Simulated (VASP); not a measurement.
# HgPt (P4/mmm) in VASP: further runs, part 2 of 2

VASP 6.6.1.

### 4 Single point, PBEsol (biaxial strain in the a-b plane: -1.0 %)

Input file INCAR:

```
SYSTEM = HgPt
PREC = Accurate
ENCUT = 520
EDIFF = 1E-6
ISMEAR = 0
SIGMA = 0.1
LREAL = .FALSE.
LASPH = .TRUE.
NELM = 60
ALGO = Fast
ISIF = 2
LWAVE = .FALSE.
LCHARG = .FALSE.
GGA = PS
NBANDS = 18
```

Input file KPOINTS:

```
Automatic mesh
0
G
  14 14 12
  0 0 0
```

Input file POSCAR:

```
HgPt
1.0
    2.9473339370      0.0000000000      0.0000000000
    0.0000000000      2.9473339370      0.0000000000
    0.0000000000      0.0000000000      3.8950328550
Hg Pt
1 1
Direct
    0.0000000000      0.0000000000      0.0000000000
    0.5000000000      0.5000000000      0.5000000000
```

Potentials or basis: VASP PAW PBE potentials, release 64 (Hg, Pt).

Command:

```sh
cat potpaw_PBE.64/Hg/POTCAR potpaw_PBE.64/Pt/POTCAR > POTCAR
mpirun -np 1 vasp_std > vasp.out
```

OUTCAR:

```text
SYSTEM = HgPt
   PREC = Accurate
   ENCUT = 520
   EDIFF = 1E-6
   ISMEAR = 0
   LREAL = .FALSE.
   LASPH = .TRUE.
   NELM = 60
   ISIF = 2
   GGA = PS

 ion  position               nearest neighbor table
   1  0.000  0.000  0.000-   2 2.85   2 2.85   2 2.85   2 2.85   2 2.85   2 2.85   2 2.85   2 2.85

   2  0.500  0.500  0.500-   1 2.85   1 2.85   1 2.85   1 2.85   1 2.85   1 2.85   1 2.85   1 2.85

  LATTYP: Found a simple tetragonal cell.
 ALAT       =     2.9473339370
 C/A-ratio  =     1.3215444664

  Lattice vectors:

 A1 = (   2.9473339370,   0.0000000000,   0.0000000000)
 A2 = (   0.0000000000,   2.9473339370,   0.0000000000)
 A3 = (   0.0000000000,   0.0000000000,   3.8950328550)

Analysis of symmetry for initial positions (statically):
=====================================================================
 Subroutine PRICEL returns:
 Original cell was already a primitive cell.

 Routine SETGRP: Setting up the symmetry group for a
 simple tetragonal supercell.

 Subroutine GETGRP returns: Found 16 space group operations
 (whereof 16 operations were pure point group operations)
 out of a pool of 16 trial point group operations.

The static configuration has the point symmetry D_4h.

Analysis of symmetry for dynamics (positions and initial velocities):
=====================================================================
 Subroutine PRICEL returns:
 Original cell was already a primitive cell.

 Routine SETGRP: Setting up the symmetry group for a
 simple tetragonal supercell.

 Subroutine GETGRP returns: Found 16 space group operations
 (whereof 16 operations were pure point group operations)
 out of a pool of 16 trial point group operations.

The dynamic configuration has the point symmetry D_4h.

 Subroutine INISYM returns: Found 16 space group operations
 (whereof 16 operations are pure point group operations),
 and found     1 'primitive' translations

----------------------------------------------------------------------------------------

                                     Primitive cell

[... 105 lines left out ...]
   ISMEAR =     0;   SIGMA  =   0.10  broadening in eV -4-tet -1-fermi 0-gaus
   EFERMI_NEDOS =   21; number of points for ismear=-14 and -15
   IALGO  =     68    algorithm
   IMIX   =      4    mixing-type and parameters
     AMIX     =   0.40;   BMIX     =  1.00
     AMIX_MAG =   1.60;   BMIX_MAG =  1.00
  volume/ion in A,a.u.               =      16.92       114.17
  Fermi-wavevector in a.u.,A,eV,Ry     =   1.418271  2.680143 27.368006  2.011492
  Thomas-Fermi vector in A             =   2.539414
   LORBIT       =      0    0 simple, 1 ext, 2 COOP (PROOUT), +10 PAW based schemes
   GGA     = PS    functional components
   LHFCALC =     F    Hartree Fock is set to
   AEXX    =    0.0000 exact exchange contribution
   IVDW    =     0    specifies the selected vdW correction
   LEPSILON=     F    determine dielectric tensor
   LRPA    =     F    only Hartree local field effects (RPA)
 non-spin polarized calculation
 RMM-DIIS sequential band-by-band and
 Gauss-broadening in eV      SIGMA  =   0.10
  energy-cutoff  :      520.00
  volume of cell :       33.84
 maximum number of plane-waves:       934
 NGX is ok and might be reduce to    24
   NGX = 11   NGY = 11   NGZ = 15

 number of electron      21.9999995 magnetization

 Free energy of the ion-electron system (eV)
  ---------------------------------------------------
  ext. energy  EPLUGINS =         0.00000000
  ---------------------------------------------------
  free energy    TOTEN  =        -7.52839745 eV

  energy without entropy =       -7.52553676  energy(sigma->0) =       -7.52696710

 E-fermi :   7.2598     XC(G=0): -12.9361

 val. band max:        7.2578533322   @ k =   0.4286   0.0714   0.4167
 cond. band min:       7.2677427205   @ k =   0.2857   0.2143   0.5000
 fundamental gap:      0.0098893883
 Fermi energy:         7.2597927301

 k-point     1 :       0.0000    0.0000    0.0000
  band No.  band energies     occupation
      1      -3.4132      2.00000
      2      -1.5444      2.00000
      3      -1.3303      2.00000
      4       0.2472      2.00000
      5       0.2472      2.00000
      6       0.9214      2.00000
[... 481 lines left out ...]
      5      -0.1601      2.00000
      6       1.2877      2.00000
[... 10 lines left out ...]
     17      20.4780      0.00000
     18      21.0842      0.00000

 [... further k-points ...]
[... 5 lines left out ...]
  --------------------------------------------------------------------------------------
  -------------------------------------------------------------------------------------
  Total        0.8536205      0.8536205      0.7103271      0.0000000     -0.0000000      0.0000000
  in kB       40.4208662     40.4208662     33.6355965      0.0000000     -0.0000000      0.0000000
  external PRESSURE =      38.1591097 kB  Pullay stress =       0.0000000 kB

 VOLUME and BASIS-vectors are now :
 -----------------------------------------------------------------------------
  energy-cutoff  :      520.00
  volume of cell :       33.84
      direct lattice vectors                 reciprocal lattice vectors
     2.947333937  0.000000000  0.000000000     0.339289684  0.000000000  0.000000000
     0.000000000  2.947333937  0.000000000     0.000000000  0.339289684  0.000000000
     0.000000000  0.000000000  3.895032855     0.000000000  0.000000000  0.256737244

 POSITION                                       TOTAL-FORCE (eV/Angst)
 -----------------------------------------------------------------------------------
      0.00000      0.00000      0.00000         0.000000      0.000000      0.000000
      1.47367      1.47367      1.94752         0.000000      0.000000      0.000000
 -----------------------------------------------------------------------------------
    total drift:                                0.000000      0.000000     -0.000000

  FREE ENERGIE OF THE ION-ELECTRON SYSTEM (eV)
  ---------------------------------------------------
  free  energy   TOTEN  =        -7.5283974459 eV

  energy  without entropy=       -7.5255367609  energy(sigma->0) =       -7.52696710
```

stdout:

```text
POSCAR found type information on POSCAR HgPt
 POSCAR found :  2 types and       2 ions
 scaLAPACK will be used
 -----------------------------------------------------------------------------
|                                                                             |
|                                                                             |
|     You enforced a specific xc type in the INCAR file but a different       |
|     I HOPE YOU KNOW WHAT YOU ARE DOING!                                     |
|                                                                             |
 -----------------------------------------------------------------------------

 LDA part: xc-table for (Slater+PW92), standard interpolation
 POSCAR, INCAR and KPOINTS ok, starting setup
 FFT: planning ... GRIDC
 FFT: planning ... GRID_SOFT
 FFT: planning ... GRID
 WAVECAR not read
 entering main loop
```

Run time: 48 s. Hardware: 1 thread of Intel Xeon Platinum 8559C (Emerald Rapids), shared host; peak memory 0.27 GiB.

What came out:

| Item | Value |
| --- | --- |
| Free energy | -7.5284 eV |
| Pressure | 3.8 GPa |
| Band gap on the k mesh | zero (bands 11 and 12 overlap by 3.87 eV) |

Stress tensor (GPa, compression positive):
```
4.04 0.00 0.00
0.00 4.04 0.00
0.00 0.00 3.36
```

Caveat: the cell differs from its parent crystal (biaxial strain in the a-b plane: -1.0 %); the cell stands under pressure; the PAW data sets were made with another functional, which shifts forces and pressure a little; spin-orbit coupling is left out, which moves the levels of the heavy elements.

### 5 Single point, PBEsol (biaxial strain in the a-b plane: -3.0 %, then relaxed in part)

Input file INCAR:

```
PREC = Accurate
ENCUT = 520
EDIFF = 1E-7
ISMEAR = 0
SIGMA = 0.1
LREAL = F
LASPH = T
NELM = 100
ALGO = Fast
ISIF = 2
LWAVE = F
LCHARG = F
GGA = PS
NBANDS = 18
```

Input file KPOINTS:

```
regular mesh
0
Gamma
  14 14 12
```

Input file POSCAR:

```
HgPt
1.0
    2.8877918373      0.0000000000      0.0000000000
    0.0000000000      2.8877918373      0.0000000000
    0.0000000000      0.0000000000      4.0463355553
Hg Pt
1 1
Direct
    0.0000000000      0.0000000000      0.0000000000
    0.5000000000      0.5000000000      0.5000000000
```

Potentials or basis: VASP PAW PBE potentials, release 64 (Hg, Pt).

Command:

```sh
cat potpaw_PBE.64/Hg/POTCAR potpaw_PBE.64/Pt/POTCAR > POTCAR
mpirun -np 1 vasp_std > vasp.out
```

OUTCAR:

```text
PREC = Accurate
   ENCUT = 520
   EDIFF = 1E-7
   ISMEAR = 0
   LREAL = F
   LASPH = T
   NELM = 100
   ISIF = 2
   GGA = PS

 ion  position               nearest neighbor table
   1  0.000  0.000  0.000-   2 2.87   2 2.87   2 2.87   2 2.87   2 2.87   2 2.87   2 2.87   2 2.87

   2  0.500  0.500  0.500-   1 2.87   1 2.87   1 2.87   1 2.87   1 2.87   1 2.87   1 2.87   1 2.87

  LATTYP: Found a simple tetragonal cell.
 ALAT       =     2.8877918373
 C/A-ratio  =     1.4011867140

  Lattice vectors:

 A1 = (   2.8877918373,   0.0000000000,   0.0000000000)
 A2 = (   0.0000000000,   2.8877918373,   0.0000000000)
 A3 = (   0.0000000000,   0.0000000000,   4.0463355553)

Analysis of symmetry for initial positions (statically):
=====================================================================
 Subroutine PRICEL returns:
 Original cell was already a primitive cell.

 Routine SETGRP: Setting up the symmetry group for a
 simple tetragonal supercell.

 Subroutine GETGRP returns: Found 16 space group operations
 (whereof 16 operations were pure point group operations)
 out of a pool of 16 trial point group operations.

[... 157 lines left out ...]
  ---------------------------------------------------
  ext. energy  EPLUGINS =         0.00000000
  ---------------------------------------------------
  free energy    TOTEN  =        -7.50558308 eV

  energy without entropy =       -7.50196811  energy(sigma->0) =       -7.50377559

 E-fermi :   7.2730     XC(G=0): -12.9528

 val. band max:        7.2720740727   @ k =   0.0000   0.0000   0.0833
 cond. band min:       7.2736319491   @ k =   0.3571   0.2143   0.5000
 fundamental gap:      0.0015578764
 Fermi energy:         7.2730134955

 k-point     1 :       0.0000    0.0000    0.0000
  band No.  band energies     occupation
      1      -3.4368      2.00000
      2      -1.6571      2.00000
      3      -1.3662      2.00000
      4       0.3462      2.00000
      5       0.3462      2.00000
      6       1.0630      2.00000
[... 481 lines left out ...]
      5      -0.1641      2.00000
      6       1.4120      2.00000
[... 10 lines left out ...]
     17      20.0862      0.00000
     18      21.6267      0.00000

 [... further k-points ...]
[... 5 lines left out ...]
  --------------------------------------------------------------------------------------
  -------------------------------------------------------------------------------------
  Total        1.2458809      1.2458809      0.2983876      0.0000000     -0.0000000      0.0000000
  in kB       59.1552691     59.1552691     14.1676452      0.0000000     -0.0000000      0.0000000
  external PRESSURE =      44.1593945 kB  Pullay stress =       0.0000000 kB

 VOLUME and BASIS-vectors are now :
 -----------------------------------------------------------------------------
  energy-cutoff  :      520.00
  volume of cell :       33.74
      direct lattice vectors                 reciprocal lattice vectors
     2.887791837  0.000000000  0.000000000     0.346285348  0.000000000  0.000000000
     0.000000000  2.887791837  0.000000000     0.000000000  0.346285348  0.000000000
     0.000000000  0.000000000  4.046335555     0.000000000  0.000000000  0.247137190

 POSITION                                       TOTAL-FORCE (eV/Angst)
 -----------------------------------------------------------------------------------
      0.00000      0.00000      0.00000         0.000000      0.000000      0.000000
      1.44390      1.44390      2.02317         0.000000      0.000000      0.000000
 -----------------------------------------------------------------------------------
    total drift:                                0.000000      0.000000     -0.000000

  FREE ENERGIE OF THE ION-ELECTRON SYSTEM (eV)
  ---------------------------------------------------
  free  energy   TOTEN  =        -7.5055830801 eV

  energy  without entropy=       -7.5019681099  energy(sigma->0) =       -7.50377559
```

It took 55 s on 1 thread of Intel Xeon Platinum 8559C (Emerald Rapids), shared host; peak memory 0.27 GiB.

Results:

- Free energy: -7.5056 eV
- Pressure: 4.4 GPa
- Band gap on the k mesh: zero (bands 11 and 12 overlap by 3.96 eV)

Caveat: the cell differs from its parent crystal (biaxial strain in the a-b plane: -3.0 %, then relaxed in part); the cell stands under pressure; the PAW data sets were made with another functional, which shifts forces and pressure a little; spin-orbit coupling is left out, which moves the levels of the heavy elements.

### 6 Single point, PBEsol (biaxial strain in the a-b plane: -1.0 %, then relaxed in part)

Input file INCAR:

```
  ALGO = Fast
  EDIFF = 1E-6
  ENCUT = 520
  GGA = PS
  ISIF = 2
  ISMEAR = 0
  LASPH = T
  LCHARG = T
  LELF = T
  LREAL = F
  LVHAR = T
  LWAVE = F
  NBANDS = 18
  NELM = 60
  PREC = Accurate
  SIGMA = 0.1
```

Input file KPOINTS:

```
k-points
0
Gamma
  14 14 12
```

Input file POSCAR:

```
HgPt
1.0
    2.9473339370      0.0000000000      0.0000000000
    0.0000000000      2.9473339370      0.0000000000
    0.0000000000      0.0000000000      3.9286675040
Hg Pt
1 1
Direct
    0.0000000000      0.0000000000      0.0000000000
    0.5000000000      0.5000000000      0.5000000000
```

Potentials or basis: VASP PAW PBE potentials, release 64 (Hg, Pt).

Command:

```sh
cat potpaw_PBE.64/Hg/POTCAR potpaw_PBE.64/Pt/POTCAR > POTCAR
mpirun -np 1 vasp_std > vasp.out
```

It took 47 s on 1 thread of Intel Xeon Platinum 8559C (Emerald Rapids), shared host; peak memory 0.27 GiB.

Results (log left out):

| Quantity | Value |
| --- | --- |
| Free energy | -7.5330 eV |
| Pressure | 2.1 GPa |
| Band gap on the k mesh | zero (bands 11 and 12 overlap by 3.84 eV) |

Stress tensor (GPa, compression positive):
```
2.53 0.00 0.00
0.00 2.53 0.00
0.00 0.00 1.34
```

Levels at points of the mesh, in eV from the Fermi level:
```
           k point  band 7  band 8  band 9  band 10  band 11  band 12  band 13  band 14  band 15  band 16
(0.00, 0.00, 0.00)   -3.96   -3.07   -1.11    -1.11    -0.76     1.13     6.17     8.78     8.78    14.62
(0.50, 0.00, 0.00)   -4.05   -3.81   -3.33    -2.25    -1.60     1.00     8.31     9.38     9.85    10.49
(0.50, 0.50, 0.00)   -1.56   -1.56   -1.36     0.02     0.02     0.15     4.12     5.55     9.12     9.98
(0.00, 0.00, 0.50)   -6.23   -4.39   -2.49    -2.07    -2.07    -0.89    13.69    13.69    14.39    14.39
(0.50, 0.00, 0.50)   -3.58   -1.92   -1.52    -1.18    -1.11    -1.02     2.55     3.20    13.62    13.92
(0.50, 0.50, 0.50)   -4.35   -4.35   -1.69     0.16     1.89     5.39     5.90     5.90     5.96     5.96
```

Caveat: the cell differs from its parent crystal (biaxial strain in the a-b plane: -1.0 %, then relaxed in part); the PAW data sets were made with another functional, which shifts forces and pressure a little; spin-orbit coupling is left out, which moves the levels of the heavy elements.

### 7 Summary

| cell | further INCAR settings | gap on the mesh (eV) | pressure (GPa) |
| --- | --- | --- | --- |
| a = 2.888, b = 2.888, c = 3.941 Å, 2 atoms | ALGO = Fast; EDIFF = 1e-06; NBANDS = 18 | none | 10.0 |
| a = 2.918, b = 2.918, c = 3.918 Å, 2 atoms | ALGO = Fast; EDIFF = 1e-06; NBANDS = 18 | none | 6.8 |
| a = 2.947, b = 2.947, c = 3.895 Å, 2 atoms | ALGO = Fast; EDIFF = 1e-06; NBANDS = 18 | none | 3.8 |
| a = 2.888, b = 2.888, c = 4.046 Å, 2 atoms | ALGO = Fast; EDIFF = 1e-07; NBANDS = 18 | none | 4.4 |
| a = 2.947, b = 2.947, c = 3.929 Å, 2 atoms | ALGO = Fast; EDIFF = 1e-06; NBANDS = 18 | none | 2.1 |

Alike in all rows: task single point; level PBEsol; potentials or basis VASP PAW PBE potentials, release 64 (Hg, Pt); no spin polarisation; k mesh 14 × 14 × 12; cutoff (eV) 520; smearing gaussian 0.1 eV.

Caveats: the PAW data sets were made with another functional, which shifts forces and pressure a little; spin-orbit coupling is left out, which moves the levels of the heavy elements; the cell stands under pressure (at least some runs).

Total energies depend on the potentials used, so only differences within one code and one set of settings carry meaning.

The gap in the log of VASP goes by the Fermi energy; the results here count the filled bands.